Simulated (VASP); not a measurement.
**CdSe (Cadmoselite): cell size against the level of theory**

Which functional gives the lattice of CdSe (Cadmoselite) as experiment finds it, and is a dearer one worth its cost? The levels: LDA, PBE, r2SCAN, PBE + D3(BJ), r2SCAN + rVV10, SCAN, AM05 and optB86b-vdW. LASPH is on for some levels and off for others; the table marks which. The start is a cell from a database of measured crystal structures.

Calculated with VASP 6.6.1; LDA; plane waves and PAW (Cd, Se), in the first sound run; inputs show where later runs differ.

**Measured values to reproduce.**

For CdSe, wurtzite (bulk CdSe powder, reprocessed earlier synchrotron data), “PDFgetX3: A rapid and highly automatable program for processing powder diffraction data into total scattering pair distribution functions” (2012, arxiv:1211.7126) gives, by X-ray total scattering PDF refinement: lattice constant a (hexagonal a, PDFgetX3 refinement) 4.2996 Å [bulk sample; PDF refinement value without reported uncertainty; measurement temperature …]; lattice constant c (hexagonal c, PDFgetX3 refinement) 7.0113 Å [bulk sample; PDF refinement value without reported uncertainty; measurement temperature …].

Report form: the programs' logs are mostly left out.

The database entry behind the starting cell differs from later determinations by our own check (inner coordinate of an old entry), so it need not match the best structure at ambient conditions.

### Step 1. Set-up

Before any relaxation, the start is as follows. It takes space group P6_3mc (No. 186, hexagonal). Conventional cell: a = 4.300 Å, b = 4.300 Å, c = 7.020 Å, α = 90.00°, β = 90.00°, γ = 120.00°. Nearest to Cd lie 4 Se at 2.61 to 2.70 Å. Nearest to Se lie 4 Cd at 2.61 to 2.70 Å. Farther neighbours and most contacts between anions are not listed.

Coordinates:

```cif
data_structure
_symmetry_space_group_name_H-M 'P6_3mc'
_symmetry_Int_Tables_number 186
_cell_length_a 4.3000
_cell_length_b 4.3000
_cell_length_c 7.0200
_cell_angle_alpha 90.000
_cell_angle_beta 90.000
_cell_angle_gamma 120.000
_cell_volume 112.41
loop_
_atom_site_label
_atom_site_type_symbol
_atom_site_symmetry_multiplicity
_atom_site_Wyckoff_symbol
_atom_site_fract_x
_atom_site_fract_y
_atom_site_fract_z
_atom_site_occupancy
Cd1 Cd 2 b 0.33333 0.66667 0.00000 1
Se1 Se 2 b 0.33333 0.66667 0.38500 1
```

### Step 2. Relaxation with LDA

The start need not lie at this functional's minimum. ISIF = 3 frees volume, shape and positions, and EDIFFG sets the threshold on forces and stress at which the search stops. LDA, the lowest rung, knows the local density alone.

Contents of INCAR:

```
SYSTEM = CdSe
PREC = Accurate
ENCUT = 520
EDIFF = 1E-06
NELM = 100
ISMEAR = -1
SIGMA = 0.05
LREAL = .FALSE.
ALGO = Normal
GGA = CA
NBANDS = 24
LORBIT = 11
LWAVE = .FALSE.
LCHARG = .FALSE.
KPAR = 4
IBRION = 2
NSW = 60
ISIF = 3
EDIFFG = -0.01
```

Contents of POSCAR:

```
CdSe
1.0
    4.3000000000      0.0000000000      0.0000000000
   -2.1500000000      3.7239092363      0.0000000000
    0.0000000000      0.0000000000      7.0200000000
Cd Se
2 2
Direct
    0.3333333333      0.6666666667      0.0000000000
    0.6666666667      0.3333333333      0.5000000000
    0.3333333333      0.6666666667      0.3850000000
    0.6666666667      0.3333333333      0.8850000000
```

Contents of KPOINTS:

```
Automatic mesh
0
Gamma
6 6 3
0 0 0
```

The projector-augmented-wave data sets are Cd and Se (PBE family, release 64).

Run with:

```
$ mpirun -np 4 vasp_std
```

The job ended after 30 s (4 MPI ranks of Intel Xeon 6975P-C (Granite Rapids), shared host; peak memory 0.8 GiB; 1.9 min of CPU time).

The gap is read on the k-mesh alone, so it is an upper bound where the band edges lie off the mesh. The PAW data sets were made with PBE, though LDA sets exist; this is a small mismatch. The run keeps the 12 symmetry operations of its start, so it cannot find a distortion of lower symmetry.

Relaxation path:

```
step  energy less that of the first step (eV)  largest force (eV/Å)  pressure (GPa)  volume (Å³)
   1                                   0.0000                0.2680           -1.28       112.41
   2                                  -0.0260                0.0850            0.42       108.79
   3                                  -0.0262                0.1040            0.26       109.08
   4                                  -0.0281                0.0368           -0.02       109.57
   5                                  -0.0282                0.0262           -0.04       109.65
   6                                  -0.0294                0.0249           -0.06       109.71
   7                                  -0.0308                0.0205           -0.15       109.88
   8                                  -0.0308                0.0106            0.17       109.24
   9                                  -0.0310                0.0050            0.01       109.55
```

```
conventional cell, symmetrised  before  after  change
                         a (Å)   4.300  4.261  -0.9 %
                         b (Å)   4.300  4.261  -0.9 %
                         c (Å)   7.020  6.966  -0.8 %
              volume (Å³/atom)   28.10  27.39  -2.5 %
```

The atoms that moved most (Å, as changes of fractional coordinates times the final cell):

```
atom     dx     dy      dz  length
 Se3  0.000  0.000  -0.034   0.034
 Cd1  0.000  0.000   0.034   0.034
 Cd2  0.000  0.000   0.034   0.034
 Se4  0.000  0.000  -0.034   0.034
```

The relaxed structure:

```xyz
4
Lattice="4.2613 0.0000 0.0000 -2.1307 3.6904 0.0000 0.0000 0.0000 6.9662" Properties=species:S:1:pos:R:3 pbc="T T T"
Cd    0.0000    2.4603    0.0336
Cd    2.1307    1.2301    3.5167
Se    0.0000    2.4603    2.6484
Se    2.1307    1.2301    6.1315
```

A gap read on the k-mesh alone can miss the band edges.

This step gave:

- electrons: 36
- bands: 24
- irreducible k-points: 14
- symmetry operations: 12
- free energy (TOTEN): -13.59 eV
- energy at zero smearing: -13.59 eV
- Fermi energy: 1.132 eV
- pressure: 0.01500 GPa
- metallic: no
- valence top at k: 0, 0, 0
- conduction bottom at k: 0, 0, 0
- least direct gap at k: 0, 0, 0
- SCF cycles over all ionic steps: 63
- gap on the k-mesh: 0.4680 eV
- least direct gap on the k-mesh: 0.4680 eV

It ends with a largest force of 0.005 eV/Å and a pressure of 0.01 GPa. The volume lies -2.5 % from that of the database's start, which holds the thermal and zero-point expansion of its experiment. The conventional cell has a = 4.261 and c = 6.966 Å.

### Step 3. Relaxation with PBE

This step: PBE; plane waves and PAW (Cd, Se) (VASP 6.6.1).

PBE, the usual starting point, adds the gradient of the density.

Changes to INCAR since step 2:

```diff
@@ -9,3 +9,3 @@
 ALGO = Normal
-GGA = CA
+GGA = PE
 NBANDS = 24
```

POSCAR is that of step 2.

KPOINTS is that of step 2.

Run with:

```
$ mpirun -np 4 vasp_std
```

Wall time 33 s (4 MPI ranks); peak memory 0.97 GiB; 2.1 min of CPU time.

Step by step:

```
step  energy less that of the first step (eV)  largest force (eV/Å)  pressure (GPa)  volume (Å³)
   1                                   0.0000                0.2922            3.35       112.41
   2                                  -0.0793                0.0483           -0.90       122.22
   3                                  -0.0860                0.0927           -0.09       119.91
   4                                  -0.0860                0.0959           -0.01       119.75
   5                                  -0.0873                0.0652            0.04       119.59
   6                                  -0.0882                0.0134            0.14       119.33
   7                                  -0.0893                0.0094            0.02       119.63
   8                                  -0.0899                0.0024           -0.15       120.08
   9                                  -0.0902                0.0068            0.01       119.69
```

```
conventional cell, symmetrised  before  after  change
                         a (Å)   4.300  4.391  +2.1 %
                         b (Å)   4.300  4.391  +2.1 %
                         c (Å)   7.020  7.169  +2.1 %
              volume (Å³/atom)   28.10  29.92  +6.5 %
```

The atoms that moved most (Å, as changes of fractional coordinates times the final cell):

```
atom     dx     dy      dz  length
 Cd2  0.000  0.000   0.033   0.033
 Se3  0.000  0.000  -0.033   0.033
 Se4  0.000  0.000  -0.033   0.033
 Cd1  0.000  0.000   0.033   0.033
```

Final coordinates:

```xyz
4
Lattice="4.3909 0.0000 0.0000 -2.1954 3.8026 0.0000 0.0000 0.0000 7.1687" Properties=species:S:1:pos:R:3 pbc="T T T"
Cd    0.0000    2.5351    0.0326
Cd    2.1954    1.2675    3.6169
Se    0.0000    2.5351    2.7273
Se    2.1954    1.2675    6.3117
```

This step gave:

```yaml
free_energy_toten: -10.99 eV
energy_at_zero_smearing: -10.99 eV
fermi_energy: 0.7674 eV
pressure: 0.01496 GPa
scf_cycles_over_all_ionic_steps: 68
gap_on_the_k_mesh: 0.5274 eV
least_direct_gap_on_the_k_mesh: 0.5274 eV
```

It ends at 29.92 Å³/atom, +6.5 % from the start, with 0.01 GPa left. The conventional cell has a = 4.391 and c = 7.169 Å.

### Step 4. Relaxation with r2SCAN

This step: r2SCAN; plane waves and PAW (Cd, Se) (VASP 6.6.1).

r2SCAN adds the kinetic-energy density, costs more than a GGA and is run with LASPH.

Changes to INCAR since step 3:

```diff
@@ -9,3 +9,4 @@
 ALGO = Normal
-GGA = PE
+METAGGA = R2SCAN
+LASPH = .TRUE.
 NBANDS = 24
```

POSCAR is that of step 3.

KPOINTS is that of step 3.

Run with:

```
$ mpirun -np 4 vasp_std
```

Run time: 92 s. Hardware: 4 MPI ranks; peak memory 1 GiB; 6 min of CPU time.

The PAW data sets were made with PBE, which is usual practice but a small mismatch for other functionals.

The steps of the relaxation:

```
step  energy less that of the first step (eV)  largest force (eV/Å)  pressure (GPa)  volume (Å³)
   1                                   0.0000                0.2868            1.85       112.41
   2                                  -0.0315                0.0454           -0.74       117.77
   3                                  -0.0347                0.0997           -0.19       116.45
   4                                  -0.0364                0.0509           -0.02       116.05
   5                                  -0.0366                0.0247            0.08       115.84
   6                                  -0.0377                0.0165            0.05       115.90
   7                                  -0.0390                0.0057           -0.03       116.08
```

```
conventional cell, symmetrised  before  after  change
                         a (Å)   4.300  4.349  +1.1 %
                         b (Å)   4.300  4.349  +1.1 %
                         c (Å)   7.020  7.088  +1.0 %
              volume (Å³/atom)   28.10  29.02  +3.3 %
```

The atoms that moved most (Å, as changes of fractional coordinates times the final cell):

```
atom     dx     dy      dz  length
 Se4  0.000  0.000  -0.033   0.033
 Cd2  0.000  0.000   0.033   0.033
 Cd1  0.000  0.000   0.033   0.033
 Se3  0.000  0.000  -0.033   0.033
```

Final coordinates:

```cif
data_structure
_symmetry_space_group_name_H-M 'P 1'
_symmetry_Int_Tables_number 1
_cell_length_a 4.3488
_cell_length_b 4.3488
_cell_length_c 7.0877
_cell_angle_alpha 90.000
_cell_angle_beta 90.000
_cell_angle_gamma 120.000
_cell_volume 116.08
loop_
_atom_site_label
_atom_site_type_symbol
_atom_site_fract_x
_atom_site_fract_y
_atom_site_fract_z
_atom_site_occupancy
Cd1 Cd 0.33333 0.66667 0.00459 1
Cd2 Cd 0.66667 0.33333 0.50459 1
Se3 Se 0.33333 0.66667 0.38041 1
Se4 Se 0.66667 0.33333 0.88041 1
```

It ends at 29.02 Å³/atom, +3.3 % from the start, with -0.03 GPa left. The conventional cell has a = 4.349 and c = 7.088 Å.

### Step 5. Relaxation with PBE + D3(BJ)

This step: PBE with D3(BJ); plane waves and PAW (Cd, Se) (VASP 6.6.1).

A dispersion term adds the long-range attraction that semilocal functionals lack. D3 with Becke-Johnson damping keeps a finite attraction at short range.

Changes to INCAR since step 4:

```diff
@@ -9,4 +9,4 @@
 ALGO = Normal
-METAGGA = R2SCAN
-LASPH = .TRUE.
+GGA = PE
+IVDW = 12
 NBANDS = 24
```

POSCAR is that of step 4.

KPOINTS is that of step 4.

Run with:

```
$ mpirun -np 4 vasp_std
```

The job ended after 25 s (4 MPI ranks; peak memory 1 GiB; 98 s of CPU time).

The steps of the relaxation:

```
step  energy less that of the first step (eV)  largest force (eV/Å)  pressure (GPa)  volume (Å³)
   1                                   0.0000                0.2941            1.27       112.41
   2                                  -0.0244                0.0453           -0.46       116.07
   3                                  -0.0254                0.0872           -0.20       115.43
   4                                  -0.0269                0.0471           -0.01       114.99
   5                                  -0.0272                0.0199            0.12       114.71
   6                                  -0.0285                0.0141            0.10       114.77
   7                                  -0.0299                0.0031            0.02       114.92
```

```
conventional cell, symmetrised  before  after  change
                         a (Å)   4.300  4.330  +0.7 %
                         b (Å)   4.300  4.330  +0.7 %
                         c (Å)   7.020  7.078  +0.8 %
              volume (Å³/atom)   28.10  28.73  +2.2 %
```

The atoms that moved most (Å, as changes of fractional coordinates times the final cell):

```
atom     dx     dy      dz  length
 Se3  0.000  0.000  -0.035   0.035
 Cd1  0.000  0.000   0.035   0.035
 Cd2  0.000  0.000   0.035   0.035
 Se4  0.000  0.000  -0.035   0.035
```

Final coordinates:

```cif
data_structure
_symmetry_space_group_name_H-M 'P 1'
_symmetry_Int_Tables_number 1
_cell_length_a 4.3298
_cell_length_b 4.3298
_cell_length_c 7.0782
_cell_angle_alpha 90.000
_cell_angle_beta 90.000
_cell_angle_gamma 120.000
_cell_volume 114.92
loop_
_atom_site_label
_atom_site_type_symbol
_atom_site_fract_x
_atom_site_fract_y
_atom_site_fract_z
_atom_site_occupancy
Cd1 Cd 0.33333 0.66667 0.00495 1
Cd2 Cd 0.66667 0.33333 0.50495 1
Se3 Se 0.33333 0.66667 0.38005 1
Se4 Se 0.66667 0.33333 0.88005 1
```

It ends at 28.73 Å³/atom, +2.2 % from the start, with 0.02 GPa left. The conventional cell has a = 4.330 and c = 7.078 Å. Against plain PBE, the dispersion term moves a by -1.4 % and c by -1.3 %.

### Step 6. Relaxation with r2SCAN + rVV10

This step: r2SCAN with rVV10; plane waves and PAW (Cd, Se) (VASP 6.6.1).

LUSE_VDW switches on a nonlocal correlation term for dispersion.

Changes to INCAR since step 5:

```diff
@@ -9,4 +9,8 @@
 ALGO = Normal
-GGA = PE
-IVDW = 12
+METAGGA = R2SCAN
+LUSE_VDW = .TRUE.
+IVDW_NL = 2
+BPARAM = 11.95
+CPARAM = 0.0093
+LASPH = .TRUE.
 NBANDS = 24
```

POSCAR is that of step 5.

KPOINTS is that of step 5.

Run with:

```
$ mpirun -np 4 vasp_std
```

The job ended after 5.8 min (4 MPI ranks; peak memory 1.8 GiB; 23 min of CPU time).

It ends at 28.59 Å³/atom, +1.7 % from the start, with 0.05 GPa left. The conventional cell has a = 4.325 and c = 7.060 Å. Against plain r2SCAN, the dispersion term moves a by -0.5 % and c by -0.4 %.

### Step 7. Relaxation with SCAN

This step: SCAN; plane waves and PAW (Cd, Se) (VASP 6.6.1).

SCAN adds the kinetic-energy density; it is numerically more delicate than r2SCAN.

Changes to INCAR since step 6:

```diff
@@ -9,7 +9,3 @@
 ALGO = Normal
-METAGGA = R2SCAN
-LUSE_VDW = .TRUE.
-IVDW_NL = 2
-BPARAM = 11.95
-CPARAM = 0.0093
+METAGGA = SCAN
 LASPH = .TRUE.
```

POSCAR is that of step 6.

KPOINTS is that of step 6.

Run with:

```
$ mpirun -np 4 vasp_std
```

It took 2.8 min on 4 MPI ranks; peak memory 1 GiB; 11 min of CPU time.

It ends at 28.71 Å³/atom, +2.2 % from the start, with -0.02 GPa left. The conventional cell has a = 4.328 and c = 7.080 Å.

### Step 8. Relaxation with AM05

This step: AM05; plane waves and PAW (Cd, Se) (VASP 6.6.1).

AM05 is built from the electron gas and the surface model, and does well on lattice constants.

Changes to INCAR since step 7:

```diff
@@ -9,4 +9,3 @@
 ALGO = Normal
-METAGGA = SCAN
-LASPH = .TRUE.
+GGA = AM
 NBANDS = 24
```

POSCAR is that of step 7.

KPOINTS is that of step 7.

Run with:

```
$ mpirun -np 4 vasp_std
```

It took 39 s on 4 MPI ranks; peak memory 0.96 GiB.

It ends at 28.64 Å³/atom, +1.9 % from the start, with -0.01 GPa left. The conventional cell has a = 4.328 and c = 7.061 Å.

### Step 9. Relaxation with optB86b-vdW

This step: optB86b-vdW; plane waves and PAW (Cd, Se) (VASP 6.6.1).

optB86b-vdW pairs nonlocal correlation with a less repulsive exchange of B86b form.

Changes to INCAR since step 8:

```diff
@@ -9,3 +9,8 @@
 ALGO = Normal
-GGA = AM
+GGA = MK
+AGGAC = 0
+LUSE_VDW = .TRUE.
+PARAM1 = 0.1234
+PARAM2 = 1
+LASPH = .TRUE.
 NBANDS = 24
```

POSCAR is that of step 8.

KPOINTS is that of step 8.

Run with:

```
$ mpirun -np 4 vasp_std
```

It took 5.5 min on 4 MPI ranks; peak memory 2.1 GiB; 22 min of CPU time.

It ends at 29.09 Å³/atom, +3.5 % from the start, with 0.01 GPa left. The conventional cell has a = 4.347 and c = 7.111 Å.

### Step 10. The cells as a table

This step: relaxed cells at several levels; plane waves and PAW (VASP 6.6.1).

This step runs nothing: it gathers the runs above.

Lengths are those of the conventional cell; cost is the wall time of each run, as given at its step, times its ranks, without the set-up around it; LASPH differs between rows, which moves results and costs too. Results by level, by row:

```
         level  volume (Å³/atom)  change from the start (%)  a (Å)  c (Å)  cost (core minutes)  LASPH
           LDA             27.39                       -2.5  4.261  6.966                    2    off
           PBE             29.92                        6.5  4.391  7.169                  2.2    off
        r2SCAN             29.02                        3.3  4.349  7.088                 6.13     on
  PBE + D3(BJ)             28.73                        2.2   4.33  7.078                 1.67    off
r2SCAN + rVV10             28.59                        1.7  4.325   7.06                 23.4     on
          SCAN             28.71                        2.2  4.328   7.08                 11.1     on
          AM05             28.64                        1.9  4.328  7.061                  2.6    off
   optB86b-vdW             29.09                        3.5  4.347  7.111                 21.9     on
```

### Step 11. What came out

- volume, LDA: 27.39 Å³/atom
- volume, PBE: 29.92 Å³/atom
- volume, r2SCAN: 29.02 Å³/atom
- volume, PBE + D3(BJ): 28.73 Å³/atom
- volume, r2SCAN + rVV10: 28.59 Å³/atom
- volume, SCAN: 28.71 Å³/atom
- volume, AM05: 28.64 Å³/atom
- volume, optB86b-vdW: 29.09 Å³/atom

In words: For CdSe (Cadmoselite) the levels give volumes between 27.39 Å³/atom (LDA) and 29.92 Å³/atom (PBE), a spread of 9.3 %, while the cost of the finished runs spans a factor of 14. Within 1 % of experiment on every length: LDA, PBE + D3(BJ), r2SCAN + rVV10, SCAN and AM05. The nearest, r2SCAN + rVV10, took 14 times the core time of PBE + D3(BJ) and lowers the largest miss from 0.95 to 0.70 %. Thermal and zero-point expansion, often some tenths of a per cent in length, bear on this order: with the measured lengths lowered by an assumed 0.4 % the nearest becomes LDA. The costs hold the number of ionic steps as well as the price of the functional. The closing table has room for seven levels; optB86b-vdW stands in the table of levels alone. Adding D3(BJ) to PBE changes the volume by -4.0 % (a by -1.4 % and c by -1.3 %). Adding rVV10 to r2SCAN changes the volume by -1.5 % (a by -0.5 % and c by -0.4 %). Within 0.02 Å all end in space group P6_3mc; the runs can't lower the symmetry of the start. LASPH is on for some levels and off for others, so differences between them are not the functional's alone. Each is a single relaxation on the plane waves of the start cell, so larger changes of volume carry a basis-set error that was not tested here.

Comparison with the measured values:

| quantity | measured | LDA | PBE | r2SCAN | PBE + D3(BJ) | r2SCAN + rVV10 | SCAN | AM05 |
| --- | --- | --- | --- | --- | --- | --- | --- | --- |
| lattice constant a (Å) | 4.2996 | 4.261 (-0.9 %) | 4.391 (+2.1 %) | 4.349 (+1.1 %) | 4.330 (+0.7 %) | 4.325 (+0.6 %) | 4.328 (+0.7 %) | 4.328 (+0.7 %) |
| lattice constant c (Å) | 7.0113 | 6.966 (-0.6 %) | 7.169 (+2.2 %) | 7.088 (+1.1 %) | 7.078 (+1.0 %) | 7.060 (+0.7 %) | 7.080 (+1.0 %) | 7.061 (+0.7 %) |

Measured values from arxiv:1211.7126 (2012).

**Verdict.** For the lattice constant a, of the levels listed nearest comes r2SCAN + rVV10 (+0.6 %, good agreement) and farthest PBE (+2.1 %, a clear miss). For the lattice constant c, of the levels listed nearest comes LDA (-0.6 %, good agreement) and farthest PBE (+2.2 %, a clear miss). The grades are ours: good and fair within 0.7 and 1.5 % for the lattice constant a and 0.8 and 2 % for the lattice constant c. For lattice constants the calculation has a static lattice, without zero-point motion or thermal expansion.

[Lines on the potential files, build, host, timing and source positions are cut from VASP's logs without a mark.]

[Logs are printed without paths, hosts, clocks, repeated set-up lines and the standing remarks that a program may print on its own settings, such as how far it seeks lower states.]

[Hosts, paths, dates, database ids (printed as entryN), source tags and the programs' standing remarks are cut or masked in the printed files.]

[A measured line is paired with the nearest computed mode of its activity, which favours agreement.]

[In band tables of VASP the shares of atoms and orbitals are scaled to a sum of 1 inside the atoms' spheres.]
